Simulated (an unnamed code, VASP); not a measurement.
# CsFeO2: VASP beside the unnamed code, part 2 of 4

Aim: how closely do two programs agree when they are given the same cell, functional and k mesh?  The cell is taken from a series of runs on this material, whose earlier steps may have relaxed or scaled it; both programs get it as it stands.

VASP 6.6.1 and the unnamed code.

So far: Starting point; the unnamed code: electric field gradients, PBE, DFT+U.

### 3. VASP: electric field gradients, PBE, DFT+U

Level of this step: PBE, DFT+U (Fe d 5.5 eV), spin-polarised from a ferromagnetic start; plane waves and PAW (Cs_sv, Fe, O) (VASP).

The same cell, functional, mesh and smearing now go to VASP, with its own data sets and cutoff.

Lines of VASP's logs that name or quote its potential files are left out.

INCAR

```
SYSTEM = CsFeO2
PREC = Accurate
ENCUT = 520
EDIFF = 1E-06
NELM = 100
ISMEAR = -1
SIGMA = 0.01
LREAL = .FALSE.
ALGO = Normal
GGA = PE
NBANDS = 47
ISPIN = 2
MAGMOM = 0 0 3.79 3.79 0.29 0.29 0.29 0.29
LDAU = .TRUE.
LDAUTYPE = 2
LDAUL = -1 2 -1
LDAUU = 0 5.5 0
LDAUJ = 0 0 0
LDAUPRINT = 1
LASPH = .TRUE.
LMAXMIX = 4
LORBIT = 11
LWAVE = .FALSE.
LCHARG = .FALSE.
KPAR = 2
ISIF = 2
LEFG = .TRUE.
```

POSCAR

```
CsFeO2
1.0
    0.0000000000      4.3006251767      4.3006251767
    4.3006251767      0.0000000000      4.3006251767
    4.3006251767      4.3006251767      0.0000000000
Cs Fe O
2 2 4
Direct
    0.5000000000      0.5000000000      0.5000000000
    0.7500000000      0.7500000000      0.7500000000
    0.0000000000      0.0000000000      0.0000000000
    0.2500000000      0.2500000000      0.2500000000
    0.1250000000      0.1250000000      0.1250000000
    0.1250000000      0.1250000000      0.6250000000
    0.1250000000      0.6250000000      0.1250000000
    0.6250000000      0.1250000000      0.1250000000
```

KPOINTS

```
Automatic mesh
0
Gamma
4 4 4
0 0 0
```

PAW data sets: Cs_sv, Fe and O (PBE family, release 64).

The run is started by

```bash
$ mpirun -np 2 vasp_std
```

The log of the run:

```text
[banner, memory and clock lines left out]
running    2 mpi-ranks, on    1 nodes
 distrk:  each k-point on    1 cores,    2 groups
 distr:  one band on    1 cores,    1 groups

 POSCAR found type information on POSCAR CsFeO
 POSCAR found :  3 types and       8 ions
 LDA part: xc-table for (Slater+PW92), standard interpolation
 POSCAR, INCAR and KPOINTS ok, starting setup
 FFT: planning ... GRIDC
 FFT: planning ... GRID_SOFT
 FFT: planning ... GRID
 WAVECAR not read
 entering main loop
       N       E                     dE             d eps       ncg     rms          rms(c)
DAV:   1     0.582999634124E+03    0.58300E+03   -0.24458E+04  1504   0.118E+03
DAV:   2     0.300214586885E+02   -0.55298E+03   -0.50217E+03  1574   0.307E+02
DAV:   3    -0.556933692246E+02   -0.85715E+02   -0.83892E+02  1809   0.143E+02
DAV:   4    -0.586425291641E+02   -0.29492E+01   -0.29355E+01  1818   0.295E+01
DAV:   5    -0.587199975071E+02   -0.77468E-01   -0.77438E-01  1813   0.453E+00    0.425E+01
DAV:   6    -0.434147304270E+02    0.15305E+02   -0.79995E+01  2219   0.988E+01    0.641E+01
DAV:   7    -0.447357300963E+02   -0.13210E+01   -0.15209E+01  1976   0.299E+01    0.323E+01
DAV:   8    -0.443552153871E+02    0.38051E+00   -0.26665E+00  2269   0.130E+01    0.221E+01
DAV:   9    -0.441872892242E+02    0.16793E+00   -0.53905E-01  2227   0.102E+01    0.615E+00
DAV:  10    -0.442255339887E+02   -0.38245E-01   -0.83395E-02  1906   0.410E+00    0.187E+00
DAV:  11    -0.442219235173E+02    0.36105E-02   -0.53175E-02  1971   0.366E+00    0.513E-01
DAV:  12    -0.442239139601E+02   -0.19904E-02   -0.19917E-02  2216   0.103E+00    0.139E-01
DAV:  13    -0.442241589025E+02   -0.24494E-03   -0.22302E-03  2003   0.313E-01    0.917E-02
DAV:  14    -0.442243047253E+02   -0.14582E-03   -0.32719E-04  2056   0.247E-01    0.589E-02
DAV:  15    -0.442243147437E+02   -0.10018E-04   -0.91477E-05  1962   0.116E-01    0.358E-02
DAV:  16    -0.442243154370E+02   -0.69327E-06   -0.59205E-06  1714   0.217E-02
ion   1
     0.0000000    -0.0000000     0.0000000    -0.0000000     0.0000000     0.0000000
     0.0000593    -0.0000000     0.0000000    -0.0000000     0.0000000     0.0000000
     0.0000817    -0.0000000     0.0000000    -0.0000000     0.0000000     0.0000000
     0.0001125    -0.0000000     0.0000000    -0.0000000     0.0000000     0.0000000
     0.0001549    -0.0000000     0.0000000    -0.0000000     0.0000000     0.0000000

     0.0000000    -0.0000000     0.0000000    -0.0000000     0.0000000     0.0000000
     0.0000593    -0.0000000     0.0000000    -0.0000000     0.0000000     0.0000000
     0.0000817    -0.0000000     0.0000000    -0.0000000     0.0000000     0.0000000
     0.0001125    -0.0000000     0.0000000    -0.0000000     0.0000000     0.0000000
     0.0001549    -0.0000000     0.0000000    -0.0000000     0.0000000     0.0000000

ion   2
     0.0000000    -0.0000000     0.0000000     0.0000000     0.0000000     0.0000000
     0.0000593    -0.0000000     0.0000000     0.0000000     0.0000000     0.0000000
     0.0000817    -0.0000000     0.0000000     0.0000000     0.0000000     0.0000000
     0.0001125    -0.0000000     0.0000000     0.0000000     0.0000000     0.0000000
     0.0001549    -0.0000000     0.0000000     0.0000000     0.0000000     0.0000000

     0.0000000    -0.0000000     0.0000000     0.0000000     0.0000000     0.0000000
     0.0000593    -0.0000000     0.0000000     0.0000000     0.0000000     0.0000000
     0.0000817    -0.0000000     0.0000000     0.0000000     0.0000000     0.0000000
     0.0001125    -0.0000000     0.0000000     0.0000000     0.0000000     0.0000000
     0.0001549    -0.0000000     0.0000000     0.0000000     0.0000000     0.0000000

ion   3
     0.0000000    -0.0000000     0.0000000    -0.0000000    -0.0000000    -0.0000000
     0.0000445    -0.0000000     0.0000000    -0.0000000    -0.0000000    -0.0000000
     0.0000605    -0.0000000     0.0000000    -0.0000000    -0.0000000    -0.0000000
     0.0000823    -0.0000000     0.0000000    -0.0000000    -0.0000000    -0.0000000
     0.0001120    -0.0000000     0.0000000    -0.0000000    -0.0000000    -0.0000000

     0.0000000    -0.0000000     0.0000000    -0.0000000    -0.0000000    -0.0000000
     0.0000445    -0.0000000     0.0000000    -0.0000000    -0.0000000    -0.0000000
     0.0000605    -0.0000000     0.0000000    -0.0000000    -0.0000000    -0.0000000
     0.0000823    -0.0000000     0.0000000    -0.0000000    -0.0000000    -0.0000000
     0.0001120    -0.0000000     0.0000000    -0.0000000    -0.0000000    -0.0000000

ion   4
     0.0000000    -0.0000000     0.0000000     0.0000000     0.0000000    -0.0000000
     0.0000445    -0.0000000     0.0000000     0.0000000     0.0000000    -0.0000000
     0.0000605    -0.0000000     0.0000000     0.0000000     0.0000000    -0.0000000
     0.0000823    -0.0000000     0.0000000     0.0000000     0.0000000    -0.0000000
     0.0001120    -0.0000000     0.0000000     0.0000000     0.0000000    -0.0000000

     0.0000000    -0.0000000     0.0000000     0.0000000     0.0000000    -0.0000000
     0.0000445    -0.0000000     0.0000000     0.0000000     0.0000000    -0.0000000
     0.0000605    -0.0000000     0.0000000     0.0000000     0.0000000    -0.0000000
     0.0000823    -0.0000000     0.0000000     0.0000000     0.0000000    -0.0000000
     0.0001120    -0.0000000     0.0000000     0.0000000     0.0000000    -0.0000000

ion   5
     0.0000000    -2.1341690    -2.1341690    -0.0000000    -2.1341690     0.0000000
     0.0000293    -2.1341689    -2.1341689    -0.0000000    -2.1341689     0.0000000
     0.0000403    -2.1341689    -2.1341689    -0.0000000    -2.1341689     0.0000000
     0.0000555    -2.1341689    -2.1341689    -0.0000000    -2.1341689     0.0000000
     0.0000765    -2.1341688    -2.1341688    -0.0000000    -2.1341688     0.0000000

     0.0000000   -10.0016159   -10.0016159    -0.0000000   -10.0016159     0.0000000
     0.0000293   -10.0016129   -10.0016129    -0.0000000   -10.0016129     0.0000000
     0.0000403   -10.0016109   -10.0016109    -0.0000000   -10.0016109     0.0000000
     0.0000555   -10.0016074   -10.0016074    -0.0000000   -10.0016074     0.0000000
     0.0000765   -10.0016017   -10.0016017    -0.0000000   -10.0016017     0.0000000

ion   6
     0.0000000    -2.1341690     2.1341690    -0.0000000     2.1341690     0.0000000
     0.0000293    -2.1341689     2.1341689    -0.0000000     2.1341689     0.0000000
     0.0000403    -2.1341689     2.1341689    -0.0000000     2.1341689     0.0000000
     0.0000555    -2.1341689     2.1341689    -0.0000000     2.1341689     0.0000000
     0.0000765    -2.1341688     2.1341688    -0.0000000     2.1341688     0.0000000

     0.0000000   -10.0016159    10.0016159    -0.0000000    10.0016159     0.0000000
     0.0000293   -10.0016129    10.0016129    -0.0000000    10.0016129     0.0000000
     0.0000403   -10.0016109    10.0016109    -0.0000000    10.0016109     0.0000000
     0.0000555   -10.0016074    10.0016074    -0.0000000    10.0016074     0.0000000
     0.0000765   -10.0016017    10.0016017    -0.0000000    10.0016017     0.0000000

ion   7
     0.0000000     2.1341690     2.1341690    -0.0000000    -2.1341690     0.0000000
     0.0000293     2.1341689     2.1341689    -0.0000000    -2.1341689     0.0000000
     0.0000403     2.1341689     2.1341689    -0.0000000    -2.1341689     0.0000000
     0.0000555     2.1341689     2.1341689    -0.0000000    -2.1341689     0.0000000
     0.0000765     2.1341688     2.1341688    -0.0000000    -2.1341688     0.0000000

     0.0000000    10.0016159    10.0016159    -0.0000000   -10.0016159     0.0000000
     0.0000293    10.0016129    10.0016129    -0.0000000   -10.0016129     0.0000000
     0.0000403    10.0016109    10.0016109    -0.0000000   -10.0016109     0.0000000
     0.0000555    10.0016074    10.0016074    -0.0000000   -10.0016074     0.0000000
     0.0000765    10.0016017    10.0016017    -0.0000000   -10.0016017     0.0000000

ion   8
     0.0000000     2.1341690    -2.1341690     0.0000000     2.1341690    -0.0000000
     0.0000293     2.1341689    -2.1341689     0.0000000     2.1341689    -0.0000000
     0.0000403     2.1341689    -2.1341689     0.0000000     2.1341689    -0.0000000
     0.0000555     2.1341689    -2.1341689     0.0000000     2.1341689    -0.0000000
     0.0000765     2.1341688    -2.1341688     0.0000000     2.1341688    -0.0000000

     0.0000000    10.0016159   -10.0016159     0.0000000    10.0016159    -0.0000000
     0.0000293    10.0016129   -10.0016129     0.0000000    10.0016129    -0.0000000
     0.0000403    10.0016109   -10.0016109     0.0000000    10.0016109    -0.0000000
     0.0000555    10.0016074   -10.0016074     0.0000000    10.0016074    -0.0000000
     0.0000765    10.0016017   -10.0016017     0.0000000    10.0016017    -0.0000000

   1 F= -.44224315E+02 E0= -.44224315E+02  d E =-.293021E-13  mag=    10.0000
```

(Continued in part 3 of 4.)

[Lines on the potential files, build, host, timing and source positions are cut from VASP's logs without a mark.]

[Logs are printed without paths, hosts, clocks, repeated set-up lines and the standing remarks that a program may print on its own settings, such as how far it seeks lower states.]

[Hosts, paths, dates, database ids (printed as entryN), source tags and the programs' standing remarks are cut or masked in the printed files.]
